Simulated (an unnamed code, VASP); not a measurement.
# Two plane-wave programs on Si

```xyz
2
Lattice="0.0000 2.5932 2.7890 2.5932 0.0000 2.7890 2.5932 2.5932 0.0000" Properties=species:S:1:pos:R:3 pbc="T T T"
Si    2.5932    2.5932    2.7890
Si    3.8898    3.8898    4.1835
```

Alike in both runs: task single point; functional LDA; k mesh 12 × 12 × 12; occupations gaussian, width 0.05 eV; no spin polarisation.

```csv
,VASP,unnamed code
version,VASP 6.6.1,unnamed code
potentials or method,"VASP PAW LDA potentials, release 64 (Si)","scalar-relativistic, plane waves, PAW"
plane-wave cutoff (eV),520,420
valence electrons in the cell,8,8
```

The unnamed code gave:

```
gap on the k mesh at the Fermi level (eV)       : none
pressure (GPa)                                  : 5.1
largest component of the traceless stress (GPa) : 5.24
```

Question: What did VASP give for the same quantities?

Answer: gap on the k mesh at the Fermi level (eV): none; pressure (GPa): 5.1; largest component of the traceless stress (GPa): 5.23.

A gap of «none» marks a metal or a gap that the smearing closes. The unnamed code warned: «pseudo_functional_mismatch».

Cost of the runs:

|  | VASP | unnamed code |
| --- | --- | --- |
| wall time | not given | 1.5 s |
| run on | 1 core | 1 thread |
| processor | Intel Xeon Platinum 8375C (Ice Lake) | AMD EPYC 9R45 (Zen 5) |
| launch command | `mpirun -np 1 vasp_std > vasp.out` | `dft run input.yaml --threads 1 --pin off --max-ram 2048MiB --backend cpu --events-out ev --progress --plain --runs-dir out` |

Each run was timed once on a shared host, so it is rough. A run may also have computed things that aren't shown. The unnamed code was a development build. These times show the scale of the cost.
